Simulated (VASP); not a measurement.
# YF3 (Waimirite-(Y)): NMR shieldings, part 3 of 3

Wanted: the shieldings and field gradients at the nuclei of YF3 (Waimirite-(Y)). The cell has space group Pnma. The start is a cell from a database of measured crystal structures.

VASP 6.6.1, plane waves and PAW; the level of theory is named at each step.

So far. Step 2 (Ground state): The cell has a gap of 7.65 eV on this mesh and a pressure of -6.8 GPa, which holds the misfit of the given cell and coordinates with this functional, and any error of cutoff, mesh and data sets. Spin-orbit coupling is left out, which can shift or reorder these edges. Forces of up to 0.12 eV/Å remain in these settings, with PBE data sets under LDA.

**3. Shielding tensors (continued)**

Level of this step: chemical shifts by linear response (GIPAW), LDA; plane waves and PAW (Y_sv, F) (VASP).

Parts of OUTCAR (step 3):

```text
 Found     27 irreducible k-points:

   k-points           NKPTS =     27   k-points in BZ     NKDIM =     27   number of bands    NBANDS=     80

   NELECT =     128.0000    total number of electrons

  Total       -8.6160813     -7.7055099     -7.6596168      0.0000000      0.0000000      0.0000000
  in kB      -72.1156230    -64.4942438    -64.1101238      0.0000000      0.0000000      0.0000000
  external PRESSURE =     -66.9066635 kB  Pullay stress =       0.0000000 kB

 POSITION                                       TOTAL-FORCE (eV/Angst)
 -----------------------------------------------------------------------------------
      4.01999      5.14087      4.13554        -0.065902     -0.000000      0.002233
      5.51056      1.71362      1.93789         0.065902     -0.000000      0.002233
      0.84314      5.14087      2.45741        -0.065902     -0.000000     -0.002233
      2.33371      1.71362      0.25976         0.065902     -0.000000     -0.002233
      1.04963      2.98651      1.65044        -0.098503      0.052590      0.031133
      2.12722      3.86799      3.84809         0.098503     -0.052590      0.031133
      4.22648      0.44074      0.54721        -0.098503     -0.052590     -0.031133
      5.30407      6.41376      2.74486         0.098503      0.052590     -0.031133
      5.30407      3.86799      2.74486         0.098503     -0.052590     -0.031133
      4.22648      2.98651      0.54721        -0.098503      0.052590     -0.031133
      2.12722      6.41376      3.84809         0.098503      0.052590      0.031133
      1.04963      0.44074      1.65044        -0.098503     -0.052590      0.031133
      3.03262      5.14087      1.79768        -0.033279     -0.000000     -0.018595
      0.14423      1.71362      3.99533         0.033279     -0.000000     -0.018595
      6.20947      5.14087      0.39997        -0.033279     -0.000000      0.018595
      3.32108      1.71362      2.59762         0.033279     -0.000000      0.018595
 -----------------------------------------------------------------------------------
    total drift:                                0.000000      0.000000     -0.000000

 Electric field gradients after diagonalization (V/A^2)
 (convention: |V_zz| > |V_xx| > |V_yy|)
----------------------------------------------------------------------
 ion       V_xx      V_yy      V_zz     asymmetry (V_yy - V_xx)/ V_zz
----------------------------------------------------------------------
   1     -53.225   -10.466    63.691       0.671
   2     -53.225   -10.466    63.691       0.671
   3     -53.225   -10.466    63.691       0.671
   4     -53.225   -10.466    63.691       0.671
   5      36.307    14.575   -50.882       0.427
   6      36.307    14.575   -50.882       0.427
   7      36.307    14.575   -50.882       0.427
   8      36.307    14.575   -50.882       0.427
   9      36.307    14.575   -50.882       0.427
  10      36.307    14.575   -50.882       0.427
  11      36.307    14.575   -50.882       0.427
  12      36.307    14.575   -50.882       0.427
  13      37.552    17.060   -54.612       0.375
  14      37.552    17.060   -54.612       0.375
  15      37.552    17.060   -54.612       0.375
  16      37.552    17.060   -54.612       0.375
----------------------------------------------------------------------

  ORBITAL MAGNETIC SUSCEPTIBILITY, excluding core contribution
 -------------------------------------------------------------
  Approximate magnetic susceptibility, pGv (10^-6 cm^3/mole)
     1       -112.503406          0.000000          0.000000
     2          0.000000       -111.134547          0.000000
     3          0.000000          0.000000       -111.072453
 -------------------------------------------------------------
  Approximate magnetic susceptibility, vGv (10^-6 cm^3/mole)
     1       -113.642972          0.000000          0.000000
     2          0.000000       -111.476285          0.000000
     3          0.000000          0.000000       -111.932458

  CSA tensor (J. Mason, Solid State Nucl. Magn. Reson. 2, 285 (1993))
  for chemical shielding  (including the isotropic core contribution)

  BDIR labels direction of applied magnetic field (i.e. B0)
  For BDIR==1, B0 along x-axis, etc.
  Induced field listed along cartesian directions for each BDIR
 ------------------------------------------------------------------------------------------
                 EXCLUDING G=0 CONTRIBUTION              INCLUDING G=0 CONTRIBUTION
 ------------------------------------------------------------------------------------------
  ion  BDIR            X           Y           Z                X           Y           Z
          (   iso_shield        span        skew ) (   iso_shield        span        skew )
 ------------------------------------------------------------------------------------------
    1     1    2748.2867     -0.0000    -44.8401        2757.6915     -0.0000    -44.8401
          2       0.0000   2684.4018     -0.0000           0.0000   2693.7072     -0.0000
          3     -41.3801      0.0000   2661.9209         -41.3801      0.0000   2671.2218
          (    2698.2031    122.0368      0.3393 ) (    2707.5402    122.1104      0.3398 )

    2     1    2748.2867     -0.0000     44.8401        2757.6915     -0.0000     44.8401
          2      -0.0000   2684.4018     -0.0000          -0.0000   2693.7072     -0.0000
          3      41.3801      0.0000   2661.9209          41.3801      0.0000   2671.2218
          (    2698.2031    122.0368      0.3393 ) (    2707.5402    122.1104      0.3398 )

    3     1    2748.2867      0.0000     44.8401        2757.6915      0.0000     44.8401
          2      -0.0000   2684.4018     -0.0000          -0.0000   2693.7072     -0.0000
          3      41.3801      0.0000   2661.9209          41.3801      0.0000   2671.2218
          (    2698.2031    122.0368      0.3393 ) (    2707.5402    122.1104      0.3398 )

    4     1    2748.2867     -0.0000    -44.8401        2757.6915     -0.0000    -44.8401
          2       0.0000   2684.4018     -0.0000           0.0000   2693.7072     -0.0000
          3     -41.3801      0.0000   2661.9209         -41.3801      0.0000   2671.2218
          (    2698.2031    122.0368      0.3393 ) (    2707.5402    122.1104      0.3398 )

    5     1     126.2715      5.0774    -20.5257         135.6764      5.0774    -20.5257
          2       3.8022    156.8950     29.3334           3.8022    166.2004     29.3334
          3     -19.3456     29.5812    136.2628         -19.3456     29.5812    145.5637
          (     139.8097     78.1955      0.0159 ) (     149.1468     78.1620      0.0148 )

    6     1     126.2715      5.0774     20.5257         135.6764      5.0774     20.5257
          2       3.8022    156.8950    -29.3334           3.8022    166.2004    -29.3334
          3      19.3456    -29.5812    136.2628          19.3456    -29.5812    145.5637
          (     139.8097     78.1955      0.0159 ) (     149.1468     78.1620      0.0148 )

    7     1     126.2715     -5.0774     20.5257         135.6764     -5.0774     20.5257
          2      -3.8022    156.8950     29.3334          -3.8022    166.2004     29.3334
          3      19.3456     29.5812    136.2628          19.3456     29.5812    145.5637
          (     139.8097     78.1955      0.0159 ) (     149.1468     78.1620      0.0148 )

    8     1     126.2715     -5.0774    -20.5257         135.6764     -5.0774    -20.5257
          2      -3.8022    156.8950    -29.3334          -3.8022    166.2004    -29.3334
          3     -19.3456    -29.5812    136.2628         -19.3456    -29.5812    145.5637
          (     139.8097     78.1955      0.0159 ) (     149.1468     78.1620      0.0148 )

    9     1     126.2715      5.0774    -20.5257         135.6764      5.0774    -20.5257
          2       3.8022    156.8950     29.3334           3.8022    166.2004     29.3334
          3     -19.3456     29.5812    136.2628         -19.3456     29.5812    145.5637
          (     139.8097     78.1955      0.0159 ) (     149.1468     78.1620      0.0148 )

   10     1     126.2715      5.0774     20.5257         135.6764      5.0774     20.5257
          2       3.8022    156.8950    -29.3334           3.8022    166.2004    -29.3334
          3      19.3456    -29.5812    136.2628          19.3456    -29.5812    145.5637
          (     139.8097     78.1955      0.0159 ) (     149.1468     78.1620      0.0148 )

   11     1     126.2715     -5.0774     20.5257         135.6764     -5.0774     20.5257
          2      -3.8022    156.8950     29.3334          -3.8022    166.2004     29.3334
          3      19.3456     29.5812    136.2628          19.3456     29.5812    145.5637
          (     139.8097     78.1955      0.0159 ) (     149.1468     78.1620      0.0148 )

   12     1     126.2715     -5.0774    -20.5257         135.6764     -5.0774    -20.5257
          2      -3.8022    156.8950    -29.3334          -3.8022    166.2004    -29.3334
          3     -19.3456    -29.5812    136.2628         -19.3456    -29.5812    145.5637
          (     139.8097     78.1955      0.0159 ) (     149.1468     78.1620      0.0148 )

   13     1     187.8137      0.0000    -63.7141         197.2186      0.0000    -63.7141
          2       0.0000     67.8657      0.0000           0.0000     77.1711      0.0000
          3     -51.9809     -0.0000    189.8426         -51.9809     -0.0000    199.1435
          (     148.5073    178.8189      0.2942 ) (     157.8444    178.8655      0.2938 )

   14     1     187.8137      0.0000     63.7141         197.2186      0.0000     63.7141
          2       0.0000     67.8657      0.0000           0.0000     77.1711      0.0000
          3      51.9809     -0.0000    189.8426          51.9809     -0.0000    199.1435
          (     148.5073    178.8189      0.2942 ) (     157.8444    178.8655      0.2938 )

   15     1     187.8137      0.0000     63.7141         197.2186      0.0000     63.7141
          2       0.0000     67.8657      0.0000           0.0000     77.1711      0.0000
          3      51.9809     -0.0000    189.8426          51.9809     -0.0000    199.1435
          (     148.5073    178.8189      0.2942 ) (     157.8444    178.8655      0.2938 )

   16     1     187.8137      0.0000    -63.7141         197.2186      0.0000    -63.7141
          2       0.0000     67.8657      0.0000           0.0000     77.1711      0.0000
          3     -51.9809     -0.0000    189.8426         -51.9809     -0.0000    199.1435
          (     148.5073    178.8189      0.2942 ) (     157.8444    178.8655      0.2938 )
 ------------------------------------------------------------------------------------------

[... 7 parts as in an earlier step ...]

[... 2 further parts left out ...]
```

The atoms bear forces, and field gradients depend strongly on their positions.

This step gave:

```yaml
free_energy_toten: -123.5649 eV
fermi_energy: -0.5424 eV
pressure: -6.691 GPa
gap_on_the_k_mesh: 7.642 eV
least_direct_gap_on_the_k_mesh: 7.703 eV
```

Valence and core; the G = 0 term is that of a spherical sample. NMR shielding, by row:

```
atom  isotropic shielding (ppm)  span (ppm)    skew  isotropic shielding without the G = 0 term (ppm)
  Y1                       2708       122.1  0.3398                                              2698
  Y2                       2708       122.1  0.3398                                              2698
  Y3                       2708       122.1  0.3398                                              2698
  Y4                       2708       122.1  0.3398                                              2698
  F5                      149.1       78.16  0.0148                                             139.8
  F6                      149.1       78.16  0.0148                                             139.8
  F7                      149.1       78.16  0.0148                                             139.8
  F8                      149.1       78.16  0.0148                                             139.8
  F9                      149.1       78.16  0.0148                                             139.8
 F10                      149.1       78.16  0.0148                                             139.8
 F11                      149.1       78.16  0.0148                                             139.8
 F12                      149.1       78.16  0.0148                                             139.8
 F13                      157.8       178.9  0.2938                                             148.5
 F14                      157.8       178.9  0.2938                                             148.5
 F15                      157.8       178.9  0.2938                                             148.5
 F16                      157.8       178.9  0.2938                                             148.5
```

Electric field gradients, by row:

```
atom  Vxx (V/Å²)  Vyy (V/Å²)  Vzz (V/Å²)  asymmetry
  Y1      -53.23      -10.47       63.69      0.671
  Y2      -53.23      -10.47       63.69      0.671
  Y3      -53.23      -10.47       63.69      0.671
  Y4      -53.23      -10.47       63.69      0.671
  F5       36.31       14.57      -50.88      0.427
  F6       36.31       14.57      -50.88      0.427
  F7       36.31       14.57      -50.88      0.427
  F8       36.31       14.57      -50.88      0.427
  F9       36.31       14.57      -50.88      0.427
 F10       36.31       14.57      -50.88      0.427
 F11       36.31       14.57      -50.88      0.427
 F12       36.31       14.57      -50.88      0.427
 F13       37.55       17.06      -54.61      0.375
 F14       37.55       17.06      -54.61      0.375
 F15       37.55       17.06      -54.61      0.375
 F16       37.55       17.06      -54.61      0.375
```

**4. What came out**

```
Y, isotropic shielding : 2707.5 ppm
F, isotropic shielding : 149.1, 157.8 ppm
```

In words: At LDA the isotropic shieldings are Y 2707.5 ppm; F 149.1, 157.8 ppm. The widest tensor is that of F13, with a span (largest less smallest principal value) of 179 ppm. The largest field gradient is Vzz = 63.7 V/Å² at Y1. Shifts were not obtained, since a shift is the shielding of a reference compound, computed alike, less these values; differences between sites of one element need no reference, and the more shielded site has the lower shift. The G = 0 term is the part set by the sample's shape, taken here for a sphere. Spin-orbit effects on the shifts of and near heavy atoms are left out. No finer mesh was run. The cell has space group Pnma. The given cell is kept, although it stands at -6.7 GPa at LDA and ENCUT = 520 eV, which holds the mismatch of the given cell with this functional and any basis-set error. The atoms weren't relaxed and carry forces of up to 0.12 eV/Å at LDA in the first shielding run, so the numbers belong to the given coordinates, and a relaxation would change them.

Run times and hardware (VASP, LDA, YF3, 16 atoms, cutoff 520 eV), all on 8 MPI ranks of AMD EPYC 7R43 (Zen 3), shared host:

| run | k-mesh | wall time |
| --- | --- | --- |
| SCF | 3×3×4 | 32 s |
| NMR shieldings and field gradients | 4×4×4 | 44 min |

[Lines on the potential files, build, host, timing and source positions are cut from VASP's logs without a mark.]

[Logs are printed without paths, hosts, clocks, repeated set-up lines and the standing remarks that a program may print on its own settings, such as how far it seeks lower states.]

[Hosts, paths, dates, database ids (printed as entryN), source tags and the programs' standing remarks are cut or masked in the printed files.]
